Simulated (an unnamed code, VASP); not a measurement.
# AlGa35N36 in two plane-wave programs, part 2 of 2

Wanted: the spread between two codes on one cell, functional and k mesh.  The structure shown is the end of the VASP relaxation below.

VASP 6.6.1 and the unnamed code.

So far: Set-up; VASP: relaxation, PBEsol.

## Step 3: unnamed code: single point, PBEsol

Level of this step: the unnamed code beside VASP: Kohn-Sham DFT, plane waves, PBEsol (unnamed code).

The unnamed code runs on its default PAW (the set named soft_2) files.

The same cell, functional, mesh and smearing now go to the unnamed code, which takes its cutoff from its data sets.

File input.yaml:

```yaml
crystal:
  lattice:
    - [9.65193195, 0.0, 0.0]
    - [-4.82596597, 8.35881826, 0.0]
    - [0.0, 0.0, 10.4725957]
  atoms:
    - { symbol: Al, position: [0.22221505, 0.11140777, 0.24959198] }
    - { symbol: Ga, position: [0.22214977, 0.11133922, 0.74974297] }
    - { symbol: Ga, position: [0.22233557, 0.4437416, 0.24963386] }
    - { symbol: Ga, position: [0.22204618, 0.44410551, 0.74949128] }
    - { symbol: Ga, position: [0.22216135, 0.77890499, 0.24958085] }
    - { symbol: Ga, position: [0.2220354, 0.77815233, 0.74958329] }
    - { symbol: Ga, position: [0.55454376, 0.1111957, 0.24967429] }
    - { symbol: Ga, position: [0.55497698, 0.11110647, 0.74967441] }
    - { symbol: Ga, position: [0.55494429, 0.44357579, 0.24955871] }
    - { symbol: Ga, position: [0.55537783, 0.44393218, 0.74963405] }
    - { symbol: Ga, position: [0.55553445, 0.77768103, 0.24957446] }
    - { symbol: Ga, position: [0.5554499, 0.77768135, 0.74955169] }
    - { symbol: Ga, position: [0.88974474, 0.1114848, 0.24957694] }
    - { symbol: Ga, position: [0.8892102, 0.11126545, 0.7496891] }
    - { symbol: Ga, position: [0.88911541, 0.44454076, 0.24965151] }
    - { symbol: Ga, position: [0.88896636, 0.44454159, 0.74954656] }
    - { symbol: Ga, position: [0.88999148, 0.77894544, 0.24956531] }
    - { symbol: Ga, position: [0.8892088, 0.7780519, 0.74973243] }
    - { symbol: Ga, position: [0.11148477, 0.22203114, 0.49846195] }
    - { symbol: Ga, position: [0.11111951, 0.2217867, 0.00128698] }
    - { symbol: Ga, position: [0.11136265, 0.5560557, 0.49937819] }
    - { symbol: Ga, position: [0.11098006, 0.55543897, 0.99941805] }
    - { symbol: Ga, position: [0.11186464, 0.89052884, 0.49865044] }
    - { symbol: Ga, position: [0.11099554, 0.88943483, 0.00129616] }
    - { symbol: Ga, position: [0.44329962, 0.22192057, 0.49844993] }
    - { symbol: Ga, position: [0.44335634, 0.22163385, 0.00137151] }
    - { symbol: Ga, position: [0.44456312, 0.555443, 0.49956926] }
    - { symbol: Ga, position: [0.4442449, 0.55518373, 0.99951723] }
    - { symbol: Ga, position: [0.44454929, 0.88886106, 0.49927158] }
    - { symbol: Ga, position: [0.44382845, 0.88862529, 0.99976524] }
    - { symbol: Ga, position: [0.77731515, 0.22213203, 0.49986453] }
    - { symbol: Ga, position: [0.77731626, 0.22205076, 0.99962478] }
    - { symbol: Ga, position: [0.77813792, 0.55587379, 0.49947549] }
    - { symbol: Ga, position: [0.77752615, 0.55531491, 0.99977172] }
    - { symbol: Ga, position: [0.77799224, 0.8891691, 0.49952198] }
    - { symbol: Ga, position: [0.77724853, 0.88865264, 0.99978492] }
    - { symbol: "N", position: [0.22219185, 0.11149752, 0.43182561] }
    - { symbol: "N", position: [0.22181806, 0.11096572, 0.93798877] }
    - { symbol: "N", position: [0.22234286, 0.44474094, 0.43798607] }
    - { symbol: "N", position: [0.22177337, 0.44370139, 0.9383222] }
    - { symbol: "N", position: [0.22226783, 0.77826287, 0.43787312] }
    - { symbol: "N", position: [0.22141721, 0.77801052, 0.93843291] }
    - { symbol: "N", position: [0.55532744, 0.11116988, 0.43805938] }
    - { symbol: "N", position: [0.55478312, 0.11117491, 0.93854678] }
    - { symbol: "N", position: [0.55585135, 0.44460685, 0.43794536] }
    - { symbol: "N", position: [0.55508354, 0.44352211, 0.93848927] }
    - { symbol: "N", position: [0.55572474, 0.77765087, 0.43803223] }
    - { symbol: "N", position: [0.5550509, 0.77754331, 0.93803044] }
    - { symbol: "N", position: [0.888774, 0.11138217, 0.43801218] }
    - { symbol: "N", position: [0.88912263, 0.11122254, 0.93861094] }
    - { symbol: "N", position: [0.88898958, 0.44438815, 0.43809829] }
    - { symbol: "N", position: [0.88869446, 0.44431128, 0.93805849] }
    - { symbol: "N", position: [0.88922833, 0.77815117, 0.43796415] }
    - { symbol: "N", position: [0.88909652, 0.77787334, 0.9386659] }
    - { symbol: "N", position: [0.1144641, 0.2190936, 0.19060685] }
    - { symbol: "N", position: [0.11119994, 0.22214515, 0.68707367] }
    - { symbol: "N", position: [0.11152556, 0.55590952, 0.18811095] }
    - { symbol: "N", position: [0.11134206, 0.55585764, 0.68808202] }
    - { symbol: "N", position: [0.11463511, 0.89598272, 0.19056545] }
    - { symbol: "N", position: [0.11128491, 0.88951932, 0.68725713] }
    - { symbol: "N", position: [0.4376721, 0.21891616, 0.19057358] }
    - { symbol: "N", position: [0.44388902, 0.22200391, 0.68713004] }
    - { symbol: "N", position: [0.44459816, 0.55548473, 0.18795746] }
    - { symbol: "N", position: [0.4444602, 0.55530843, 0.68817696] }
    - { symbol: "N", position: [0.44447491, 0.88894745, 0.18814804] }
    - { symbol: "N", position: [0.44437636, 0.88890535, 0.6879958] }
    - { symbol: "N", position: [0.77746843, 0.2221894, 0.18821608] }
    - { symbol: "N", position: [0.77744834, 0.22201269, 0.68840784] }
    - { symbol: "N", position: [0.77801579, 0.5558806, 0.1883612] }
    - { symbol: "N", position: [0.77778574, 0.55573205, 0.68817558] }
    - { symbol: "N", position: [0.7778246, 0.88913626, 0.18815842] }
    - { symbol: "N", position: [0.77787026, 0.8889624, 0.68820542] }
hamiltonian:
  xc: pbesol
  pseudopotentials: { kind: paw }
kpoints:
  mp_grid: { grid: [2, 2, 1] }
scf:
  occupations: { method: gaussian, width: 0.05 }
  n_extra_bands: 22
output:
  forces: true
  eigenvalues: true
  write_density: true
  write_potential: true
  elf: true
  volumetric_format: npy
```

On the command line:

```sh
dft run input.yaml --threads 16 --pin off --max-ram 36864MiB --backend cpu --events-out ev --progress --plain --runs-dir out
```

Numbers of over 12 decimals in the logs are rounded to 6 here.

The log of the run:

```text
scf.n_extra_bands = 22 over 319 filled bands (N_el = 638.0): the run solves 341 bands
Engine: dft, aarch64-unknown-linux-gnu
Pseudopotentials: kind: paw
Pseudopotential: Al, paw, valence charge 3, recommended cutoff 420 eV (normal), Al.paw
Pseudopotential: Ga, paw, valence charge 13, recommended cutoff 420 eV (normal), Ga.paw
Pseudopotential: N, paw, valence charge 5, recommended cutoff 420 eV (normal), N.paw
Functional definition: PBEsol
  exchange = pbesol_x
  correlation = pbesol_c
Crystal: 72 atoms, lattice volume = 844.916 Å³
Basis set: ecut = 420 eV, 16505 PW (Γ), exchange–correlation on 144×144×144 points (8 copies of the dense FFT grid, shifted against one another)
Bands: 341, of which v1, the nominal top of the filled ones, is band 319 counted from 1 (318 counted from 0)
Symmetry: 1 space group operations
Space group: P1 (ITA 1), of the structure as read, at distance tolerance 9.5e-5 Å
k-points: 4
Non-local potential: Al, projectors of the file, l = 0: 2, l = 1: 2, l = 2: 1
Non-local potential: Ga, projectors of the file, l = 0: 2, l = 1: 2, l = 2: 3, l = 3: 1
Non-local potential: N, projectors of the file, l = 0: 2, l = 1: 2, l = 2: 1
PAW form: soft (Blöchl's): semilocal exchange-correlation on the pseudo side does not see the compensation charge
PAW frozen core: Al, regenerated for the run's functional, and the local potential with it (the file was generated under x = pbe(κ = 0.804, μ = 0.219515), c = pbe(β = 0.066725))
PAW frozen core: Ga, regenerated for the run's functional, and the local potential with it (the file was generated under x = pbe(κ = 0.804, μ = 0.219515), c = pbe(β = 0.066725))
PAW frozen core: N, regenerated for the run's functional, and the local potential with it (the file was generated under x = pbe(κ = 0.804, μ = 0.219515), c = pbe(β = 0.066725))
PAW one-centre angular grid: Al, 110 points (default); XC on 64 Gauss nodes
PAW one-centre angular grid: Ga, 590 points (default); XC on 64 Gauss nodes
PAW one-centre angular grid: N, 110 points (default); XC on 64 Gauss nodes
Initial density: superposition of atomic densities (neutral atoms: chi_scale 0, normalization atom), corrected by the library's trained network
Initial wavefunctions: pseudopotential atomic-orbital guess
Functional: x = pbesol(κ = 0.804, μ = 0.123457), c = pbesol(β = 0.046)
SCF iter   1: F=—  HF=-145205.301893 eV  |F-HF|=—  |Δ(HF+E_count)|=         —  Δρ=1.26e-2  dr2=1.32e0  ethr=1.77e-3  ⟨swp⟩=6.0  Hψ=5214  notcnv=0
preconditioner: auto → Resta (q_TF=auto, 2.604 Å⁻¹)  ε∞=5.9  [insulator: Δε(μ)=1.618 eV  Ē_g=14.591 eV  σ=0.050 eV  W_gap=1.00  n_scr=236 (ndim 8)  ℏωp=32.3 eV  f_vac=0.009  D(μ)=0.00/eV (n_scr^D=0)  ε∞_Penn≈5.9]
SCF iter   2: F=—  HF=-145204.932837 eV  |F-HF|=—  |Δ(HF+E_count)|=   3.69e-1  Δρ=1.91e-3  dr2=3.26e-2  ethr=2.06e-4  ⟨swp⟩=2.0  Hψ=2100  notcnv=0  defer=72
SCF iter   3: F=—  HF=-145204.928381 eV  |F-HF|=—  |Δ(HF+E_count)|=   4.46e-3  Δρ=8.97e-4  dr2=5.59e-3  ethr=5.11e-6  ⟨swp⟩=2.0  Hψ=1705  notcnv=0  defer=72
SCF iter   4: F=—  HF=-145204.928862 eV  |F-HF|=—  |Δ(HF+E_count)|=   4.82e-4  Δρ=2.24e-4  dr2=4.38e-4  ethr=8.76e-7  ⟨swp⟩=2.8  Hψ=2916  notcnv=0  defer=72
SCF iter   5: F=—  HF=-145204.928574 eV  |F-HF|=—  |Δ(HF+E_count)|=   2.89e-4  Δρ=1.16e-4  dr2=8.18e-5  ethr=6.86e-8  ⟨swp⟩=2.0  Hψ=2561  notcnv=0  defer=72
SCF iter   6: F=—  HF=-145204.928362 eV  |F-HF|=—  |Δ(HF+E_count)|=   2.12e-4  Δρ=1.90e-5  dr2=2.69e-6  ethr=1.28e-8  ⟨swp⟩=2.0  Hψ=2542  notcnv=0  defer=72
SCF iter   7: F=—  HF=-145204.928363 eV  |F-HF|=—  |Δ(HF+E_count)|=   1.64e-6  Δρ=1.22e-5  dr2=1.27e-6  ethr=4.22e-10  ⟨swp⟩=2.0  Hψ=2568  notcnv=0  defer=72
SCF iter   8: F=-145204.928363 eV  HF=-145204.928363 eV  |F-HF|=5.36e-8  |Δ(HF+E_count)|=   1.34e-7  Δρ=3.10e-6  dr2=7.44e-8  ethr=1.57e-11  ⟨swp⟩=11.0  Hψ=10292  notcnv=0
SCF 1 converged in 8 iterations: F = -145204.928363 eV  dr2 = 7.44e-8
  greatest PAW one-centre occupation: 0.995 electrons in one spin orbital (limit 2), on the Ga atom at site 24 (counted from 0), in its partial waves of l = 2
SCF converged after 8 iterations
Free energy (F): -145204.928363 eV
Harris-Foulkes:  -145204.928363 eV  (|F-HF|=5.36e-8)
Internal energy: -145204.928363 eV  (E = F + TS)
E sigma→0 (E₀):  -145204.928363 eV
Fermi energy:    9.906516 eV
--- Per-component energies (eV) ---
  E_band       = -516.928422
  E_kinetic    = 8745.506931
  E_local      = -70154.762869  (includes V_loc(G=0)·N_el)
  E_nonlocal   = 16695.723914
  E_hartree    = 32150.268584
  E_xc         = -4550.812963
  E_vxc        = -4768.040836  (∫ρ·V_xc dr)
  E_paw        = -73242.442034  (= ΣΔE_a)
  E_vpaw       = -15335.904078  (= ΣTr[D̂ρ^β])
  E_aug_tail   = 0.002455  (compensation charges beyond the density's cutoff)
  E_ewald      = -54879.647302
  E_core_change = 31.234920  (= ΣΔE_core)
  E_smearing   = -0.000000  (= −TS)
  E_closure    = 0.000000  (closes the sum)
  Σ components = -145204.928363   (vs F -145204.928363, Δ=0.00e0)
--- Forces (eV/Å), atoms counted from 1 ---
  atom   1  Al     0.00094464    -0.00479302     0.00435277
  atom   2  Ga    -0.00091947    -0.00884311    -0.00022832
  atom   3  Ga     0.00799494     0.00180283    -0.00157047
  atom   4  Ga    -0.00025634     0.00132830     0.00314180
  atom   5  Ga     0.00526708     0.00284189     0.00240797
  atom   6  Ga    -0.00281298     0.00702838    -0.00206263
  atom   7  Ga     0.00131478    -0.00293014     0.00770186
  atom   8  Ga     0.00327511     0.00352657     0.00379740
  atom   9  Ga    -0.01606570     0.00491729     0.01438407
  atom  10  Ga    -0.00026556     0.00219469     0.00122975
  atom  11  Ga     0.00427367     0.00495660     0.00780148
  atom  12  Ga    -0.00131246     0.00579902     0.00006329
  atom  13  Ga     0.00659795    -0.01584425     0.01593916
  atom  14  Ga    -0.00490244     0.00040900     0.00956481
  atom  15  Ga    -0.00493173     0.00239697     0.01726387
  atom  16  Ga    -0.00665229    -0.00424925     0.00808344
  atom  17  Ga    -0.00573396     0.00836587     0.01799727
  atom  18  Ga     0.00511956     0.00183912     0.00506801
  atom  19  Ga     0.01111940    -0.01002152    -0.00669092
  atom  20  Ga     0.00701815    -0.00279075    -0.02196025
  atom  21  Ga    -0.00055747    -0.01484896     0.02783698
  atom  22  Ga    -0.00719905     0.00042149     0.02395099
  atom  23  Ga    -0.00097431    -0.01176261    -0.01450379
  atom  24  Ga     0.00453325     0.01823438    -0.02174372
[...]
atom  65  N     -0.00537896    -0.00594239    -0.01471400
  atom  66  N     -0.00601893    -0.00526138     0.00474595
  atom  67  N      0.01137199     0.00664994    -0.01619113
  atom  68  N      0.00600249     0.01205146    -0.00687662
  atom  69  N     -0.00518163    -0.01249889    -0.02458942
  atom  70  N      0.00509174    -0.00631709    -0.00372851
  atom  71  N     -0.00232623    -0.01038571    -0.01694920
  atom  72  N     -0.00555934     0.00174126    -0.00408499
  max |Σ_I F_I| component: 1.72e-4 eV/Å
--- Band table (eV) ---
  k-point 0: bands = [... 315 lower, 8.5568, 9.0183, 9.0491, 9.0499, 10.7625, 13.0589, 13.0820, 13.1023, ... 18 higher]
  k-point 1: bands = [... 315 lower, 8.7290, 8.7606, 8.7982, 8.8347, 12.2849, 12.3140, 13.2569, 13.2809, ... 18 higher]
  k-point 2: bands = [... 315 lower, 8.7288, 8.7614, 8.7978, 8.8355, 12.2859, 12.3137, 13.2595, 13.2836, ... 18 higher]
  k-point 3: bands = [... 315 lower, 8.7293, 8.7605, 8.7982, 8.8344, 12.2850, 12.3140, 13.2570, 13.2815, ... 18 higher]
```

The job ended after 22 s (16 threads of Arm Neoverse N1, shared host; peak memory 5.9 GiB).

Reading the cycles: dr2 is the Hartree energy of the density residual (eV), the measure of convergence; HF is the Harris–Foulkes estimate of the energy, which meets the free energy F at convergence.

## Step 4: Side by side

Known differences besides the PAW data sets themselves: the data sets hold 638 valence electrons in the unnamed code (default PAW (the set named soft_2) files) and 288 in VASP; the cutoff is 420 eV in the unnamed code and 400 eV in VASP (PREC = Normal, projectors in real space); the unnamed code makes its cores anew for this functional, VASP keeps those of its PBE data sets; VASP leaves aspherical gradient terms in its spheres out (LASPH is not set), the unnamed code keeps them. Total energies have different zeros and are not compared.

The two programs side by side:

```csv
quantity,unnamed code,VASP,difference
gap on the k mesh (eV),1.713,1.786,-0.073
```

At this near-relaxed geometry the largest component of a force difference is 317 meV/Å.

## Step 5: Further runs

The difference is large enough to ask for its cause, so further runs change the set-up of one program at a time, as the table lists.

```csv
run,r.m.s. force difference (meV/Å)
as above,45
"cores kept as stored, as VASP does, whose cores stay as stored",45
norm-conserving potentials (cutoff 1143 eV),44
```

Wall times of the further runs, in the table's order: the unnamed code 23 s and the unnamed code 62 s, on 16 threads of Arm Neoverse N1, shared host.

## Step 6: Results

- r.m.s. force difference (single point, PBEsol): 45 meV/Å
- difference in gap on the k mesh (single point, PBEsol): -0.073 eV

**Reading.** The r.m.s. force difference is 45 meV/Å (single point, PBEsol), beyond the 12 meV/Å picked in this series as the mark of a large difference. For single point, PBEsol: no further run halves the r.m.s. force difference; only the unnamed code's side was varied. 1 further run on this material is not shown. Differences of this kind measure data sets and numerical settings, not the functional's error against experiment.

[Lines on the potential files, build, host, timing and source positions are cut from VASP's logs without a mark.]

[Logs are printed without paths, hosts, clocks, repeated set-up lines and the standing remarks that a program may print on its own settings, such as how far it seeks lower states.]

[Hosts, paths, dates, database ids (printed as entryN), source tags and the programs' standing remarks are cut or masked in the printed files.]
